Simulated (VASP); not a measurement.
# NdSi2 (Fd-3m) in VASP: reference runs

Aim: a first look at NdSi2 with PBE, on the cell as given.

Program: VASP 6.6.1. These are calculated values, not measurements. Logs are shortened: lines on timing, memory, paths and dates and some standing lists are left out, and cuts for length are marked.

### Step 1. The structure

The structure is cubic, space group Fd-3m (No. 227). Conventional cell: a = 7.730 Å, b = 7.730 Å, c = 7.730 Å, α = 90.00°, β = 90.00°, γ = 90.00°. Around Nd (site symmetry -43m) lie 12 Si at 3.20 Å and 4 Nd at 3.35 Å. Around Si (site symmetry -3m) lie 6 Si at 2.73 Å.

The cell comes from a database or a generator and needn't be the stable form of this composition.

### Step 2. Single point, PBE, collinear spin, ferromagnetic start

File INCAR:

```
SYSTEM = NdSi2
ALGO = Normal
EDIFF = 1E-7
ENCUT = 520
GGA = PE
ISIF = 2
ISMEAR = -1
ISPIN = 2
LASPH = .TRUE.
LCHARG = .FALSE.
LMAXMIX = 6
LORBIT = 11
LREAL = .FALSE.
LWAVE = .FALSE.
MAGMOM = 3 3 0 0 0 0
NBANDS = 35
NELM = 150
PREC = Accurate
SIGMA = 0.05
```

File KPOINTS:

```
k-points
0
G
  6 6 6
  0 0 0
```

File POSCAR:

```
NdSi2
1.0
    0.0000000000      3.8651490000      3.8651490000
    3.8651490000      0.0000000000      3.8651490000
    3.8651490000      3.8651490000      0.0000000000
Nd Si
2 4
Direct
    0.2500000000      0.2500000000      0.2500000000
    0.0000000000      0.0000000000      0.0000000000
    0.6250000000      0.6250000000      0.1250000000
    0.6250000000      0.1250000000      0.6250000000
    0.1250000000      0.6250000000      0.6250000000
    0.6250000000      0.6250000000      0.6250000000
```

Potentials or basis: VASP PAW PBE potentials, release 64 (Nd, Si).

Run with:

```console
cat potpaw_PBE.64/Nd/POTCAR potpaw_PBE.64/Si/POTCAR > POTCAR
mpirun -np 1 vasp_std > vasp.out
```

OUTCAR:

```text
SYSTEM = NdSi2
   EDIFF = 1E-7
   ENCUT = 520
   GGA = PE
   ISIF = 2
   ISMEAR = -1
   ISPIN = 2
   LASPH = .TRUE.
   LORBIT = 11
   LREAL = .FALSE.
   NELM = 150
   PREC = Accurate

 ion  position               nearest neighbor table
   1  0.250  0.250  0.250-   3 3.20   4 3.20   5 3.20   4 3.20   5 3.20   6 3.20   3 3.20   5 3.20
                             3 3.20   4 3.20   6 3.20   6 3.20   2 3.35   2 3.35   2 3.35   2 3.35
   2  0.000  0.000  0.000-   3 3.20   4 3.20   3 3.20   5 3.20   4 3.20   5 3.20   6 3.20   3 3.20
                             4 3.20   5 3.20   6 3.20   6 3.20   1 3.35   1 3.35   1 3.35   1 3.35
   3  0.625  0.625  0.125-   6 2.73   4 2.73   5 2.73   6 2.73   4 2.73   5 2.73   1 3.20   2 3.20
                             2 3.20   1 3.20   2 3.20   1 3.20
   4  0.625  0.125  0.625-   6 2.73   3 2.73   3 2.73   5 2.73   6 2.73   5 2.73   1 3.20   1 3.20
                             2 3.20   1 3.20   2 3.20   2 3.20
   5  0.125  0.625  0.625-   6 2.73   3 2.73   4 2.73   3 2.73   4 2.73   6 2.73   1 3.20   2 3.20
                             1 3.20   2 3.20   1 3.20   2 3.20
   6  0.625  0.625  0.625-   3 2.73   4 2.73   5 2.73   3 2.73   4 2.73   5 2.73   2 3.20   1 3.20
                             2 3.20   1 3.20   2 3.20   1 3.20

  LATTYP: Found a face centered cubic cell.
 ALAT       =     7.7302980000

  Lattice vectors:

 A1 = (   0.0000000000,   3.8651490000,   3.8651490000)
 A2 = (   3.8651490000,   0.0000000000,   3.8651490000)
 A3 = (   3.8651490000,   3.8651490000,   0.0000000000)

Analysis of symmetry for initial positions (statically):
=====================================================================
 Subroutine PRICEL returns:
 Original cell was already a primitive cell.

 Routine SETGRP: Setting up the symmetry group for a
 face centered cubic supercell.

 Subroutine GETGRP returns: Found 48 space group operations
 (whereof 24 operations were pure point group operations)
 out of a pool of 48 trial point group operations.

The static configuration has the point symmetry T_d .
 The point group associated with its full space group is O_h .

Analysis of symmetry for dynamics (positions and initial velocities):
=====================================================================
 Subroutine PRICEL returns:
 Original cell was already a primitive cell.

 Routine SETGRP: Setting up the symmetry group for a
 face centered cubic supercell.

 Subroutine GETGRP returns: Found 48 space group operations
 (whereof 24 operations were pure point group operations)
 out of a pool of 48 trial point group operations.

The dynamic configuration has the point symmetry T_d .
 The point group associated with its full space group is O_h .

[... 155 lines left out ...]
  ext. energy  EPLUGINS =         0.00000000
  ---------------------------------------------------
  free energy    TOTEN  =       -37.24161986 eV

  energy without entropy =      -37.14090489  energy(sigma->0) =      -37.19126238

 E-fermi :   7.9792     XC(G=0): -10.9722

 val. band max:        7.9779362018   @ k =   0.5000   0.1667   0.0000
 cond. band min:       7.9809633002   @ k =   0.5000   0.0000   0.0000
 fundamental gap:      0.0030270985
 Fermi energy:         7.9792438208

 spin component 1

 k-point     1 :       0.0000    0.0000    0.0000
  band No.  band energies     occupation
      1     -29.2761      1.00000
      2     -29.0205      1.00000
      3     -10.8334      1.00000
      4     -10.8334      1.00000
      5     -10.8334      1.00000
      6     -10.2274      1.00000
[... 581 lines left out ...]
     33       8.9010      0.00000
     34       8.9088      0.00000
 Fermi energy:         7.9792438208

 spin component 2

 k-point     1 :       0.0000    0.0000    0.0000
  band No.  band energies     occupation
      1     -27.7477      1.00000
      2     -27.4746      1.00000
      3      -9.6773      1.00000
      4      -9.6773      1.00000
      5      -9.6773      1.00000
      6      -9.0763      1.00000
[... 581 lines left out ...]
     33      10.5753      0.00000
     34      10.5896      0.00000
 [bands above 34 left out]

------------------------ aborting loop because EDIFF is reached ----------------------------------------

  FORCE on cell =-STRESS in cart. coord.  units (eV):
  Direction    XX          YY          ZZ          XY          YZ          ZX
  --------------------------------------------------------------------------------------
  -------------------------------------------------------------------------------------
  Total       -1.9383894     -1.9383894     -1.9383894      0.0000000      0.0000000      0.0000000
  in kB      -26.8919876    -26.8919876    -26.8919876      0.0000000      0.0000000      0.0000000
  external PRESSURE =     -26.8919876 kB  Pullay stress =       0.0000000 kB

 VOLUME and BASIS-vectors are now :
 -----------------------------------------------------------------------------
  energy-cutoff  :      520.00
  volume of cell :      115.49
      direct lattice vectors                 reciprocal lattice vectors
     0.000000000  3.865149000  3.865149000    -0.129361119  0.129361119  0.129361119
     3.865149000  0.000000000  3.865149000     0.129361119 -0.129361119  0.129361119
     3.865149000  3.865149000  0.000000000     0.129361119  0.129361119 -0.129361119

 POSITION                                       TOTAL-FORCE (eV/Angst)
 -----------------------------------------------------------------------------------
      1.93257      1.93257      1.93257        -0.000000     -0.000000     -0.000000
      0.00000      0.00000      0.00000         0.000000      0.000000      0.000000
      2.89886      2.89886      4.83144        -0.000000      0.000000     -0.000000
      2.89886      4.83144      2.89886        -0.000000      0.000000     -0.000000
      4.83144      2.89886      2.89886        -0.000000      0.000000     -0.000000
      4.83144      4.83144      4.83144        -0.000000      0.000000     -0.000000
 -----------------------------------------------------------------------------------
    total drift:                               -0.000000     -0.000000      0.000000

  FREE ENERGIE OF THE ION-ELECTRON SYSTEM (eV)
  ---------------------------------------------------
  free  energy   TOTEN  =       -37.2416198642 eV

  energy  without entropy=      -37.1409048932  energy(sigma->0) =      -37.19126238

 total charge

# of ion       s       p       d       f       tot
--------------------------------------------------
    1        1.990   5.411   0.566   3.299  11.266
    2        1.990   5.411   0.566   3.299  11.266
    3        0.785   0.788   0.000   0.000   1.573
    4        0.785   0.788   0.000   0.000   1.573
    5        0.785   0.788   0.000   0.000   1.573
    6        0.785   0.788   0.000   0.000   1.573
--------------------------------------------------
tot          7.120  13.974   1.132   6.599  28.825

 magnetization (x)

# of ion       s       p       d       f       tot
--------------------------------------------------
    1       -0.008  -0.109   0.107   3.152   3.142
    2       -0.008  -0.109   0.107   3.152   3.142
    3       -0.013  -0.023   0.000   0.000  -0.036
    4       -0.013  -0.023   0.000   0.000  -0.036
    5       -0.013  -0.023   0.000   0.000  -0.036
    6       -0.013  -0.023   0.000   0.000  -0.036
--------------------------------------------------
tot         -0.066  -0.310   0.215   6.303   6.142
```

Wall time 2.9 min (1 thread of Intel Xeon 6975P-C (Granite Rapids), shared host); peak memory 0.37 GiB.

Results:

- Free energy: -37.2416 eV
- Pressure: -2.7 GPa
- Band gap on the k mesh: none (metal or under the smearing width)
- Net moment: 6.90 μB per cell
- Site moments: Nd +3.14; Si -0.04 μB
- Valence electrons inside the program's atomic spheres: Nd 11.27; Si 1.57

Caveat: the magnetic or orbital state may not be the lowest; spin-orbit coupling is left out, which moves the levels of the heavy elements; without U or exact exchange the f levels are misplaced, which can shift volumes. The state reached can hang on the start; a lower one may exist.
